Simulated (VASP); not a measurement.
# Li5SbO5 (P1) in VASP: electric field gradients with r2SCAN

Aim: the electric field gradients of Li5SbO5 with r2SCAN.

Program: VASP 6.6.1. These are calculated values, not measurements. Logs are shortened: lines on timing, memory, paths and dates and some standing lists are left out, and cuts for length are marked.

### 1 The cell of the first run

The typed cell holds 11 atoms: a = 5.254 Å, b = 5.254 Å, c = 5.792 Å, α = 107.57°, β = 107.57°, γ = 44.56°.

### 2 Electric field gradients, r2SCAN (atom 11 (O) moved by 0.10 Å)

POSCAR

```
Li5SbO5
1.0
    4.8620000000     -1.9920000000      0.0000000000
    4.8620000000      1.9920000000      0.0000000000
   -1.8895100000      0.0000000000      5.4751300000
Li Sb O
5 1 5
Direct
    0.3101207443      0.3101207443      0.1405591446
    0.6898792557      0.6898792557      0.8594408554
    0.0000000000      0.0000000000      0.5000000000
    0.2858964598      0.2858964598      0.6552140668
    0.7141035402      0.7141035402      0.3447859332
    0.0000000000      0.0000000000      0.0000000000
    0.1439959136      0.1439959136      0.8262336443
    0.8560040864      0.8560040864      0.1737663557
    0.1569852061      0.1569852061      0.3175689652
    0.8430147939      0.8430147939      0.6824310348
    0.5225619052      0.4734655197     -0.0028127186
```

INCAR.step1

```
SYSTEM = Li5SbO5
  PREC = Accurate
  ENCUT = 520
  ISMEAR = -1
  SIGMA = 0.02
  LREAL = .False.
  LASPH = .True.
  NELM = 100
  NBANDS = 36
  GGA = PE
  ALGO = Normal
  EDIFF = 1E-4
  LWAVE = .True.
  LCHARG = .False.
```

INCAR.step2

```
SYSTEM = Li5SbO5
  PREC = Accurate
  ENCUT = 520
  EDIFF = 1E-8
  ISMEAR = -1
  SIGMA = 0.02
  LREAL = .False.
  LASPH = .True.
  NELM = 100
  ALGO = Normal
  ISIF = 2
  LWAVE = .False.
  LCHARG = .False.
  METAGGA = R2SCAN
  LMIXTAU = .True.
  LEFG = .True.
  NBANDS = 36
  ISTART = 1
```

KPOINTS

```
Automatic mesh
0
Gamma
  6 6 4
  0 0 0
```

Potentials or basis: VASP PAW PBE potentials, release 64 (Li_sv, Sb, O).

Run with:

```bash
> cat potpaw_PBE.64/Li_sv/POTCAR potpaw_PBE.64/Sb/POTCAR potpaw_PBE.64/O/POTCAR > POTCAR
> cp INCAR.step1 INCAR
> mpirun -np 1 vasp_std > vasp.out
> cp INCAR.step2 INCAR
> mpirun -np 1 vasp_std > vasp.out
```

OUTCAR:

```text
SYSTEM = Li5SbO5
   PREC = Accurate
   ENCUT = 520
   EDIFF = 1E-8
   ISMEAR = -1
   LREAL = .False.
   LASPH = .True.
   NELM = 100
   ISIF = 2
   METAGGA = R2SCAN
   ISTART = 1

 ion  position               nearest neighbor table
   1  0.310  0.310  0.141-   7 2.00   8 2.04   8 2.04   9 2.07  11 2.24   2 2.60   2 2.60   6 2.86
                             6 3.00   6 3.00
   2  0.690  0.690  0.859-   8 2.00   7 2.04   7 2.04  10 2.07  11 2.26   1 2.60   1 2.60   6 2.86
                             6 3.00   6 3.00
   3  0.000  0.000  0.500-   7 1.95   8 1.95   9 2.12  10 2.12   6 2.90   6 2.90
   4  0.286  0.286  0.655-   7 1.94   9 1.95  10 2.06  10 2.06   6 3.09   6 3.09
   5  0.714  0.714  0.345-   8 1.94  10 1.95   9 2.06   9 2.06   6 3.09   6 3.09
   6  0.000  0.000  0.000-  11 1.89  10 1.97   9 1.97   8 1.97   7 1.97  11 2.09   2 2.86   1 2.86
                             3 2.90   3 2.90   2 3.00   2 3.00   1 3.00   1 3.00   5 3.09   4 3.09
   7  0.144  0.144  0.826-   4 1.94   3 1.95   6 1.97   1 2.00   2 2.04   2 2.04
   8  0.856  0.856  0.174-   5 1.94   3 1.95   6 1.97   2 2.00   1 2.04   1 2.04
   9  0.157  0.157  0.318-   4 1.95   6 1.97   5 2.06   5 2.06   1 2.07   3 2.12
  10  0.843  0.843  0.682-   5 1.95   6 1.97   4 2.06   4 2.06   2 2.07   3 2.12
  11  0.523  0.473  0.997-   6 1.89   6 2.09   1 2.24   2 2.26

  LATTYP: Found a base centered monoclinic cell.
 ALAT       =     9.7240000000
 B/A-ratio  =     0.4097079391
 C/A-ratio  =     0.5956399435
 COS(beta)  =    -0.3262273969

  Lattice vectors:

 A1 = (   4.8620000000,  -1.9920000000,   0.0000000000)
 A2 = (   4.8620000000,   1.9920000000,   0.0000000000)
 A3 = (  -1.8895100000,   0.0000000000,   5.4751300000)

Analysis of symmetry for initial positions (statically):
=====================================================================
 Subroutine PRICEL returns:
 Original cell was already a primitive cell.

 Routine SETGRP: Setting up the symmetry group for a
 base centered monoclinic supercell.

 Subroutine GETGRP returns: Found  1 space group operations
 (whereof  1 operations were pure point group operations)
 out of a pool of  4 trial point group operations.

The static configuration has the point symmetry C_1 .

Analysis of symmetry for dynamics (positions and initial velocities):
=====================================================================
 Subroutine PRICEL returns:
 Original cell was already a primitive cell.

 Routine SETGRP: Setting up the symmetry group for a
 base centered monoclinic supercell.

 Subroutine GETGRP returns: Found  1 space group operations
 (whereof  1 operations were pure point group operations)
 out of a pool of  4 trial point group operations.

The dynamic configuration has the point symmetry C_1 .

 Subroutine INISYM returns: Found  1 space group operations
 (whereof  1 operations are pure point group operations),
 and found     1 'primitive' translations

----------------------------------------------------------------------------------------

                                     Primitive cell

  volume of cell :     106.0544

  direct lattice vectors                    reciprocal lattice vectors
     4.862000000 -1.992000000  0.000000000     0.102838338 -0.251004016  0.035490311
     4.862000000  1.992000000  0.000000000     0.102838338  0.251004016  0.035490311
    -1.889510000  0.000000000  5.475130000     0.000000000  0.000000000  0.182644065

  length of vectors
     5.254246663  5.254246663  5.792002811     0.273565901  0.273565901  0.182644065

  position of ions in fractional coordinates (direct lattice)
     0.310120744  0.310120744  0.140559145
     0.689879256  0.689879256  0.859440855
     0.000000000  0.000000000  0.500000000
     0.285896460  0.285896460  0.655214067
     0.714103540  0.714103540  0.344785933
     0.000000000  0.000000000  0.000000000
     0.143995914  0.143995914  0.826233644
     0.856004086  0.856004086  0.173766356
     0.156985206  0.156985206  0.317568965
     0.843014794  0.843014794  0.682431035
     0.522561905  0.473465520  0.997187281

  ion indices of the primitive-cell ions
   primitive index   ion index
                 1           1
                 2           2
                 3           3
                 4           4
[... 71 lines left out ...]
   ISTART =      1    job   : 0-new  1-cont  2-samecut
   ICHARG =      0    charge: 1-file 2-atom 10-const
   ISPIN  =      1    spin polarized calculation?
   LNONCOLLINEAR =      F non collinear calculations
   LSORBIT =      F    spin-orbit coupling
   LASPH  =      T    aspherical Exc in radial PAW
   ENCUT  =  520.0 eV  38.22 Ry    6.18 a.u.   9.77  9.77 10.77*2*pi/ulx,y,z
   NELM   =    100;   NELMIN=  2; NELMDL=  0     # of ELM steps
   EDIFF  = 0.1E-07   stopping-criterion for ELM
   LREAL  =      F    real-space projection
   EDIFFG = 0.1E-06   stopping-criterion for IOM
   NSW    =      0    number of steps for IOM
   IBRION =     -1    ionic relax: 0-MD 1-quasi-New 2-CG
   NFREE  =      0    steps in history (QN), initial steepest desc. (CG)
   ISIF   =      2    stress and relaxation
   ISYM   =      2    0-nonsym 1-usesym 2-fastsym
   POTIM  = 0.5000    time-step for ionic-motion
   TEBEG  =    0.0;   TEEND  =   0.0 temperature during run
   PSTRESS=    0.0 pullay stress
   NELECT =      50.0000    total number of electrons
   NUPDOWN=      -1.0000    fix difference up-down
   EMIN   =  10.00;   EMAX   =-10.00  energy-range for DOS
   EFERMI =   0.00;   METHOD = LEGACY
   ISMEAR =    -1;   SIGMA  =   0.02  broadening in eV -4-tet -1-fermi 0-gaus
   EFERMI_NEDOS =   21; number of points for ismear=-14 and -15
   IALGO  =     38    algorithm
   IMIX   =      4    mixing-type and parameters
     AMIX     =   0.40;   BMIX     =  1.00
     AMIX_MAG =   1.60;   BMIX_MAG =  1.00
  volume/ion in A,a.u.               =       9.64        65.06
  Fermi-wavevector in a.u.,A,eV,Ry     =   1.274154  2.407802 22.088629  1.623468
  Thomas-Fermi vector in A             =   2.406938
   LORBIT       =      0    0 simple, 1 ext, 2 COOP (PROOUT), +10 PAW based schemes
   METAGGA = R2SCAN    functional components
   LHFCALC =     F    Hartree Fock is set to
   AEXX    =    0.0000 exact exchange contribution
   IVDW    =     0    specifies the selected vdW correction
   LEPSILON=     F    determine dielectric tensor
   LRPA    =     F    only Hartree local field effects (RPA)
 non-spin polarized calculation
  energy-cutoff  :      520.00
  volume of cell :      106.05
 maximum number of plane-waves:      2879
   NGX = 19   NGY = 19   NGZ = 21

 number of electron      50.0000008 magnetization

 Free energy of the ion-electron system (eV)
  ---------------------------------------------------
  ext. energy  EPLUGINS =         0.00000000
  ---------------------------------------------------
  free energy    TOTEN  =       -90.31789557 eV

  energy without entropy =      -90.31789557  energy(sigma->0) =      -90.31789557

 E-fermi :   2.9929     XC(G=0): -10.4490

 val. band max:        2.5417624733   @ k =   0.5000   0.5000   0.0000
 cond. band min:       6.4443305936   @ k =   0.0000   0.0000   0.0000
 fundamental gap:      3.9025681203
 Fermi energy:         2.9929203002

 k-point     1 :       0.0000    0.0000    0.0000
  band No.  band energies     occupation
      1     -41.9140      2.00000
      2     -41.7009      2.00000
      3     -41.6579      2.00000
      4     -41.5512      2.00000
      5     -41.4991      2.00000
      6     -16.8702      2.00000
[... 925 lines left out ...]
     35      15.5298      0.00000
     36      15.9528      0.00000

 [... further k-points ...]

------------------------ aborting loop because EDIFF is reached ----------------------------------------

  FORCE on cell =-STRESS in cart. coord.  units (eV):
  Direction    XX          YY          ZZ          XY          YZ          ZX
  --------------------------------------------------------------------------------------
  -------------------------------------------------------------------------------------
  Total       -0.3652860      2.0493596      0.2861095     -0.0094968     -0.0103373      0.1037051
  in kB       -5.5184214     30.9599344      4.3222928     -0.1434701     -0.1561668      1.5666859
  external PRESSURE =       9.9212686 kB  Pullay stress =       0.0000000 kB

 VOLUME and BASIS-vectors are now :
 -----------------------------------------------------------------------------
  energy-cutoff  :      520.00
  volume of cell :      106.05
      direct lattice vectors                 reciprocal lattice vectors
     4.862000000 -1.992000000  0.000000000     0.102838338 -0.251004016  0.035490311
     4.862000000  1.992000000  0.000000000     0.102838338  0.251004016  0.035490311
    -1.889510000  0.000000000  5.475130000     0.000000000  0.000000000  0.182644065

 POSITION                                       TOTAL-FORCE (eV/Angst)
 -----------------------------------------------------------------------------------
      2.75003      0.00000      0.76958         0.036311     -0.021321     -0.014224
      5.08446      0.00000      4.70555        -0.014140     -0.019891     -0.015071
     -0.94476      0.00000      2.73757        -0.011646      0.000577      0.007393
      1.54202      0.00000      3.58738         0.039619     -0.031404      0.012284
      6.29247      0.00000      1.88775        -0.000516     -0.029772      0.040980
      0.00000      0.00000      0.00000        -0.033405     -1.841880     -0.058531
     -0.16096      0.00000      4.52374         0.060726     -0.261183      0.005857
      7.99545      0.00000      0.95139        -0.089253     -0.266362      0.027642
      0.92647      0.00000      1.73873         0.013785     -0.272828      0.027874
      6.90802      0.00000      3.73640        -0.049171     -0.294407     -0.089707
      2.95849     -0.09780      5.45973         0.047690      3.038471      0.055503
 -----------------------------------------------------------------------------------
    total drift:                                0.005493      0.003367      0.001511

  FREE ENERGIE OF THE ION-ELECTRON SYSTEM (eV)
  ---------------------------------------------------
  free  energy   TOTEN  =       -90.3178955722 eV

  energy  without entropy=      -90.3178955722  energy(sigma->0) =      -90.31789557

 Electric field gradients (V/A^2)
---------------------------------------------------------------------
 ion       V_xx      V_yy      V_zz      V_xy      V_xz      V_yz
---------------------------------------------------------------------
   1       0.229    -0.827     0.598     0.066     0.367    -0.035
   2       0.220    -0.841     0.621    -0.065     0.336     0.033
   3      -1.482     2.855    -1.373    -0.000    -0.317    -0.000
   4       0.595    -0.932     0.337    -0.004    -0.334     0.039
   5       0.592    -0.931     0.339     0.006    -0.297    -0.035
   6     -56.907   120.940   -64.033     0.889    -8.817     0.812
   7      45.901   -32.495   -13.405     7.922   -51.985    -4.168
   8      46.756   -32.786   -13.971    -7.916   -51.150     4.249
   9     -13.119   -40.577    53.696     4.077    48.770     8.113
  10     -11.952   -41.975    53.927    -4.191    48.316    -8.358
  11     -47.607   106.208   -58.601    -0.094     0.096    -0.107
---------------------------------------------------------------------

 Electric field gradients after diagonalization (V/A^2)
 (convention: |V_zz| > |V_xx| > |V_yy|)
----------------------------------------------------------------------
 ion       V_xx      V_yy      V_zz     asymmetry (V_yy - V_xx)/ V_zz
----------------------------------------------------------------------
   1       0.824     0.010    -0.834       0.977
   2       0.811     0.036    -0.847       0.915
   3      -1.749    -1.106     2.855       0.225
   4       0.824     0.109    -0.933       0.767
   5       0.788     0.143    -0.932       0.692
   6     -69.987   -50.961   120.948       0.157
   7     -43.614   -33.214    76.827       0.135
   8     -43.096   -33.518    76.614       0.125
   9     -41.273   -38.814    80.086       0.031
  10     -42.698   -37.481    80.179       0.065
  11     -58.602   -47.607   106.208       0.104
----------------------------------------------------------------------

           NMR quadrupolar parameters

 Cq : quadrupolar parameter    Cq=e*Q*V_zz/h
 eta: asymmetry parameters     (V_yy - V_xx)/ V_zz
 Q  : nuclear electric quadrupole moment in mb (millibarn)
----------------------------------------------------------------------
 ion       Cq(MHz)       eta       Q (mb)
----------------------------------------------------------------------
   1      -0.002       0.977       1.000
   2      -0.002       0.915       1.000
   3       0.007       0.225       1.000
   4      -0.002       0.767       1.000
   5      -0.002       0.692       1.000
   6       0.292       0.157       1.000
   7       0.186       0.135       1.000
   8       0.185       0.125       1.000
   9       0.194       0.031       1.000
  10       0.194       0.065       1.000
  11       0.257       0.104       1.000
----------------------------------------------------------------------
```

Wall time 15 min (1 thread of Intel Xeon 6975P-C (Granite Rapids), shared host); peak memory 0.44 GiB.

Results:

| Property | Result |
| --- | --- |
| Free energy | -90.3179 eV |
| Largest force | 3.039 eV/Å |
| Band gap on the k mesh | 3.90 eV (least direct gap 4.20 eV) |
| Largest electric field gradient by atom | Li -0.8, +2.9, -0.9 (each value once); Sb +120.9; O +76.8, +76.6, +80.1, +80.2, +106.2 V/Å² |

Forces on the atoms (eV/Å):
```
Li   0.036 -0.021 -0.014
Li  -0.014 -0.020 -0.015
Li  -0.012  0.001  0.007
Li   0.040 -0.031  0.012
Li  -0.001 -0.030  0.041
Sb  -0.033 -1.842 -0.059
O    0.061 -0.261  0.006
O   -0.089 -0.266  0.028
O    0.014 -0.273  0.028
O   -0.049 -0.294 -0.090
O    0.048  3.038  0.056
```

Levels at points of the mesh, in eV from the valence-band top:
```
           k point  band 23  band 24  band 25  band 26  band 27  band 28
(0.00, 0.00, 0.00)    -0.75    -0.65    -0.30     3.90     6.11     8.91
(0.50, 0.00, 0.00)    -0.41    -0.11    -0.09     5.32     6.81     8.06
(0.00, 0.50, 0.00)    -0.41    -0.11    -0.08     5.31     6.78     8.12
(0.50, 0.50, 0.00)    -0.95    -0.84     0.00     5.02     5.88     8.37
(0.00, 0.00, 0.50)    -0.88    -0.59    -0.50     4.97     6.02     9.16
(0.50, 0.00, 0.50)    -0.72    -0.29    -0.07     5.84     7.13     8.55
(0.00, 0.50, 0.50)    -0.72    -0.29    -0.07     5.84     7.10     8.59
(0.50, 0.50, 0.50)    -1.01    -0.70    -0.68     4.83     6.54     9.04
```

Electric field gradients, principal values (V/Å²):
```tsv
atom	least	middle	greatest (by size)
1 Li	0.010	0.824	-0.834
2 Li	0.036	0.811	-0.847
3 Li	-1.106	-1.749	2.855
4 Li	0.109	0.824	-0.933
5 Li	0.143	0.788	-0.932
6 Sb	-50.961	-69.987	120.948
7 O	-33.214	-43.614	76.827
8 O	-33.518	-43.096	76.614
9 O	-38.814	-41.273	80.086
10 O	-37.481	-42.698	80.179
11 O	-47.607	-58.602	106.208
```

Caveat: the cell differs from its parent crystal (atom 11 (O) moved by 0.10 Å); the cutoff is under 1.25 times the usual one of these potentials, so pressure, stress and relaxed cells hold a basis-set (Pulay) error; without QUAD_EFG the Cq values of the log hold for a quadrupole moment of 1 mb, not for the nuclei; the PAW data sets were made with another functional, which shifts forces and pressure a little; spin-orbit coupling is left out, which moves the levels of the heavy elements.
